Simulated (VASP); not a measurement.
# Ba2Cu3Br2O4 (I4/mmm) in VASP: single point with PBE

Aim: the single point of Ba2Cu3Br2O4 with PBE.

Program: VASP 6.6.1. These are calculated values, not measurements. Logs are shortened: lines on timing, memory, paths and dates and some standing lists are left out, and cuts for length are marked.

## (1) The crystal as given

The structure is tetragonal, space group I4/mmm (No. 139). Conventional cell: a = 5.542 Å, b = 5.542 Å, c = 14.564 Å, α = 90.00°, β = 90.00°, γ = 90.00°. Around Ba (site symmetry 4mm) lie 4 O at 2.78 Å. Cu (site symmetry mmm) has 4 O at 1.96 Å as nearest neighbours. Around Cu (site symmetry 4/mmm) lie 4 O at 1.96 Å. Br (site symmetry -4m2) has 4 Ba at 3.24 Å and 2 Cu at 3.64 Å as nearest neighbours. O (site symmetry m2m) has 3 Cu at 1.96 Å as nearest neighbours.

## (2) Single point, PBE

INCAR

```
  PREC = Accurate
  ENCUT = 520
  EDIFF = 1E-6
  ISMEAR = 1
  SIGMA = 0.0361
  LREAL = F
  LASPH = T
  NELM = 100
  ALGO = Fast
  ISIF = 2
  LWAVE = F
  LCHARG = F
  GGA = PE
  NBANDS = 56
```

KPOINTS

```
Automatic mesh
0
Gamma
  5 5 5
```

POSCAR

```
Ba2Cu3Br2O4
1.0
   -2.7709989600      2.7709989600      7.2821252600
    2.7709989600     -2.7709989600      7.2821252600
    2.7709989600      2.7709989600     -7.2821252600
Ba Cu Br O
2 3 2 4
Direct
    0.3650000000      0.3650000000      0.0000000000
    0.6350000000      0.6350000000      0.0000000000
    0.5000000000      0.0000000000      0.5000000000
    0.0000000000      0.5000000000      0.5000000000
    0.0000000000      0.0000000000      0.0000000000
    0.7500000000      0.2500000000      0.5000000000
    0.2500000000      0.7500000000      0.5000000000
    0.2500000000      0.2500000000      0.5000000000
    0.2500000000      0.7500000000      0.0000000000
    0.7500000000      0.7500000000      0.5000000000
    0.7500000000      0.2500000000      0.0000000000
```

Potentials or basis: VASP PAW PBE potentials, release 64 (Ba_sv, Cu, Br, O).

Launch:

```sh
> cat potpaw_PBE.64/Ba_sv/POTCAR potpaw_PBE.64/Cu/POTCAR potpaw_PBE.64/Br/POTCAR potpaw_PBE.64/O/POTCAR > POTCAR
> mpirun -np 1 vasp_std > vasp.out
```

OUTCAR:

```text
PREC = Accurate
   ENCUT = 520
   EDIFF = 1E-6
   ISMEAR = 1
   LREAL = F
   LASPH = T
   NELM = 100
   ISIF = 2
   GGA = PE

 ion  position               nearest neighbor table
   1  0.365  0.365  0.000-   9 2.78  10 2.78  11 2.78   8 2.78   7 3.24   6 3.24   6 3.24   7 3.24
                             4 3.40   3 3.40   4 3.40   3 3.40   2 3.93
   2  0.635  0.635  0.000-   9 2.78  10 2.78  11 2.78   8 2.78   7 3.24   6 3.24   7 3.24   6 3.24
                             3 3.40   4 3.40   3 3.40   4 3.40   1 3.93
   3  0.500  0.000  0.500-   8 1.96  10 1.96  11 1.96   9 1.96   5 2.77   5 2.77   2 3.40   2 3.40
                             1 3.40   1 3.40
   4  0.000  0.500  0.500-   8 1.96   9 1.96  10 1.96  11 1.96   5 2.77   5 2.77   2 3.40   2 3.40
                             1 3.40   1 3.40
   5  0.000  0.000  0.000-   8 1.96   9 1.96  11 1.96  10 1.96   3 2.77   4 2.77   4 2.77   3 2.77

   6  0.750  0.250  0.500-   1 3.24   2 3.24   1 3.24   2 3.24
   7  0.250  0.750  0.500-   1 3.24   2 3.24   1 3.24   2 3.24
   8  0.250  0.250  0.500-   3 1.96   4 1.96   5 1.96   2 2.78   1 2.78
   9  0.250  0.750  0.000-   3 1.96   5 1.96   4 1.96   2 2.78   1 2.78
  10  0.750  0.750  0.500-   3 1.96   4 1.96   5 1.96   1 2.78   2 2.78
  11  0.750  0.250  0.000-   4 1.96   5 1.96   3 1.96   2 2.78   1 2.78

  LATTYP: Found a body centered tetragonal cell.
 ALAT       =     5.5419979200
 C/A-ratio  =     2.6279783447

  Lattice vectors:

 A1 = (  -2.7709989600,   2.7709989600,   7.2821252600)
 A2 = (   2.7709989600,  -2.7709989600,   7.2821252600)
 A3 = (   2.7709989600,   2.7709989600,  -7.2821252600)

Analysis of symmetry for initial positions (statically):
=====================================================================
 Subroutine PRICEL returns:
 Original cell was already a primitive cell.

 Routine SETGRP: Setting up the symmetry group for a
 body centered tetragonal supercell.

 Subroutine GETGRP returns: Found 16 space group operations
 (whereof 16 operations were pure point group operations)
 out of a pool of 16 trial point group operations.

The static configuration has the point symmetry D_4h.

Analysis of symmetry for dynamics (positions and initial velocities):
=====================================================================
 Subroutine PRICEL returns:
 Original cell was already a primitive cell.

 Routine SETGRP: Setting up the symmetry group for a
 body centered tetragonal supercell.

 Subroutine GETGRP returns: Found 16 space group operations
 (whereof 16 operations were pure point group operations)
 out of a pool of 16 trial point group operations.

The dynamic configuration has the point symmetry D_4h.

[... 125 lines left out ...]
   EFERMI_NEDOS =   21; number of points for ismear=-14 and -15
   IALGO  =     68    algorithm
   IMIX   =      4    mixing-type and parameters
     AMIX     =   0.40;   BMIX     =  1.00
     AMIX_MAG =   1.60;   BMIX_MAG =  1.00
  volume/ion in A,a.u.               =      20.33       137.21
  Fermi-wavevector in a.u.,A,eV,Ry     =   1.213086  2.292401 20.022037  1.471578
  Thomas-Fermi vector in A             =   2.348550
   LORBIT       =      0    0 simple, 1 ext, 2 COOP (PROOUT), +10 PAW based schemes
   GGA     = PE    functional components
   LHFCALC =     F    Hartree Fock is set to
   AEXX    =    0.0000 exact exchange contribution
   IVDW    =     0    specifies the selected vdW correction
   LEPSILON=     F    determine dielectric tensor
   LRPA    =     F    only Hartree local field effects (RPA)
 non-spin polarized calculation
 RMM-DIIS sequential band-by-band and
 Methfessel and Paxton  Order N= 1 SIGMA  =   0.04
  energy-cutoff  :      520.00
  volume of cell :      223.66
 maximum number of plane-waves:      6046
 NGX is ok and might be reduce to    64
   NGX = 31   NGY = 31   NGZ = 31

 number of electron      90.9999994 magnetization

 Free energy of the ion-electron system (eV)
  ---------------------------------------------------
  ext. energy  EPLUGINS =         0.00000000
  ---------------------------------------------------
  free energy    TOTEN  =       -53.74996158 eV

  energy without entropy =      -53.74679054  energy(sigma->0) =      -53.74890456

 E-fermi :   2.4796     XC(G=0):  -9.1655

 val. band max:        2.4777628179   @ k =   0.4000   0.2000  -0.0000
 cond. band min:       2.4800362380   @ k =  -0.4000   0.4000   0.2000
 fundamental gap:      0.0022734201
 Fermi energy:         2.4795882929

 k-point     1 :       0.0000    0.0000    0.0000
  band No.  band energies     occupation
      1     -24.3031      2.00000
      2     -24.2438      2.00000
      3     -16.1965      2.00000
      4     -15.3513      2.00000
      5     -15.3513      2.00000
      6     -15.0206      2.00000
[... 1051 lines left out ...]
     55       7.9526      0.00000
     56       8.5318      0.00000

------------------------ aborting loop because EDIFF is reached ----------------------------------------

  FORCE on cell =-STRESS in cart. coord.  units (eV):
  Direction    XX          YY          ZZ          XY          YZ          ZX
  --------------------------------------------------------------------------------------
  -------------------------------------------------------------------------------------
  Total        3.3211400      3.3211400      3.6452009      0.0000000     -0.0000000      0.0000000
  in kB       23.7906824     23.7906824     26.1120635      0.0000000     -0.0000000      0.0000000
  external PRESSURE =      24.5644761 kB  Pullay stress =       0.0000000 kB

 VOLUME and BASIS-vectors are now :
 -----------------------------------------------------------------------------
  energy-cutoff  :      520.00
  volume of cell :      223.66
      direct lattice vectors                 reciprocal lattice vectors
    -2.770998960  2.770998960  7.282125260     0.000000000  0.180440342  0.068661274
     2.770998960 -2.770998960  7.282125260     0.180440342  0.000000000  0.068661274
     2.770998960  2.770998960 -7.282125260     0.180440342  0.180440342  0.000000000

 POSITION                                       TOTAL-FORCE (eV/Angst)
 -----------------------------------------------------------------------------------
      0.00000      0.00000      5.31595         0.000000      0.000000      0.090797
      0.00000      0.00000      9.24830         0.000000      0.000000     -0.090797
      0.00000      2.77100      0.00000         0.000000      0.000000     -0.000000
      2.77100      0.00000      0.00000         0.000000      0.000000     -0.000000
      0.00000      0.00000      0.00000         0.000000      0.000000     -0.000000
      0.00000      2.77100      3.64106         0.000000      0.000000     -0.000000
      2.77100      0.00000      3.64106         0.000000      0.000000     -0.000000
      1.38550      1.38550      0.00000        -0.397077     -0.397077     -0.000000
      1.38550     -1.38550      7.28213         0.397077     -0.397077     -0.000000
      1.38550      1.38550      7.28213         0.397077      0.397077      0.000000
     -1.38550      1.38550      7.28213        -0.397077      0.397077     -0.000000
 -----------------------------------------------------------------------------------
    total drift:                                0.000000     -0.000000      0.000000

  FREE ENERGIE OF THE ION-ELECTRON SYSTEM (eV)
  ---------------------------------------------------
  free  energy   TOTEN  =       -53.7499615760 eV

  energy  without entropy=      -53.7467905428  energy(sigma->0) =      -53.74890456
```

OSZICAR:

```text
N       E                     dE             d eps       ncg     rms          rms(c)
DAV:   1     0.112281150852E+04    0.11228E+04   -0.38868E+04  2016   0.176E+03
DAV:   2     0.154258742395E+03   -0.96855E+03   -0.90636E+03  2168   0.454E+02
DAV:   3    -0.499267160385E+02   -0.20419E+03   -0.19812E+03  3032   0.228E+02
[... 30 lines left out ...]
RMM:  34    -0.537499556656E+02   -0.23053E-05   -0.26039E-05  1411   0.787E-03    0.455E-03
RMM:  35    -0.537499574127E+02   -0.17471E-05   -0.19784E-05  1330   0.697E-03    0.464E-03
RMM:  36    -0.537499589189E+02   -0.15062E-05   -0.16446E-05  1266   0.622E-03    0.547E-03
RMM:  37    -0.537499599838E+02   -0.10648E-05   -0.12323E-05  1103   0.548E-03    0.533E-03
RMM:  38    -0.537499608618E+02   -0.87802E-06   -0.10022E-05  1055   0.480E-03    0.540E-03
RMM:  39    -0.537499615760E+02   -0.71422E-06   -0.78289E-06   960   0.430E-03
   1 F= -.53749962E+02 E0= -.53748905E+02  d E =-.317103E-02
```

Run time: 46 min. Hardware: 1 thread of AMD EPYC 7R13 (Zen 3), shared host; peak memory 0.68 GiB.

Results:

```
Free energy            : -53.7500 eV
Pressure               : 2.5 GPa
Largest force          : 0.562 eV/Å
Band gap on the k mesh : none (metal or under the smearing width)
```

Forces in eV/Å, atoms in the order of the input:
```
Ba   0.000  0.000  0.091
Ba   0.000  0.000 -0.091
Cu   0.000  0.000  0.000
Cu   0.000  0.000  0.000
Cu   0.000  0.000  0.000
Br   0.000  0.000  0.000
Br   0.000  0.000  0.000
O   -0.397 -0.397  0.000
O    0.397 -0.397  0.000
O    0.397  0.397  0.000
O   -0.397  0.397  0.000
```

Levels at points of the mesh, in eV from the Fermi level:
```csv
k point,band 41,band 42,band 43,band 44,band 45,band 46,band 47,band 48,band 49,band 50
"(0.00, 0.00, 0.00)",-1.66,-1.46,-1.20,-0.60,-0.60,0.61,1.91,2.30,2.88,3.62
```

Caveat: an odd number of electrons without spin polarisation forces a metal; a magnetic or distorted state may lie lower; the run has no spin polarisation; semilocal functionals often make such compounds metallic where correlation or magnetic order opens a gap, which also shifts bond lengths. The run has no spin-orbit coupling, so splittings on Ba are missing.
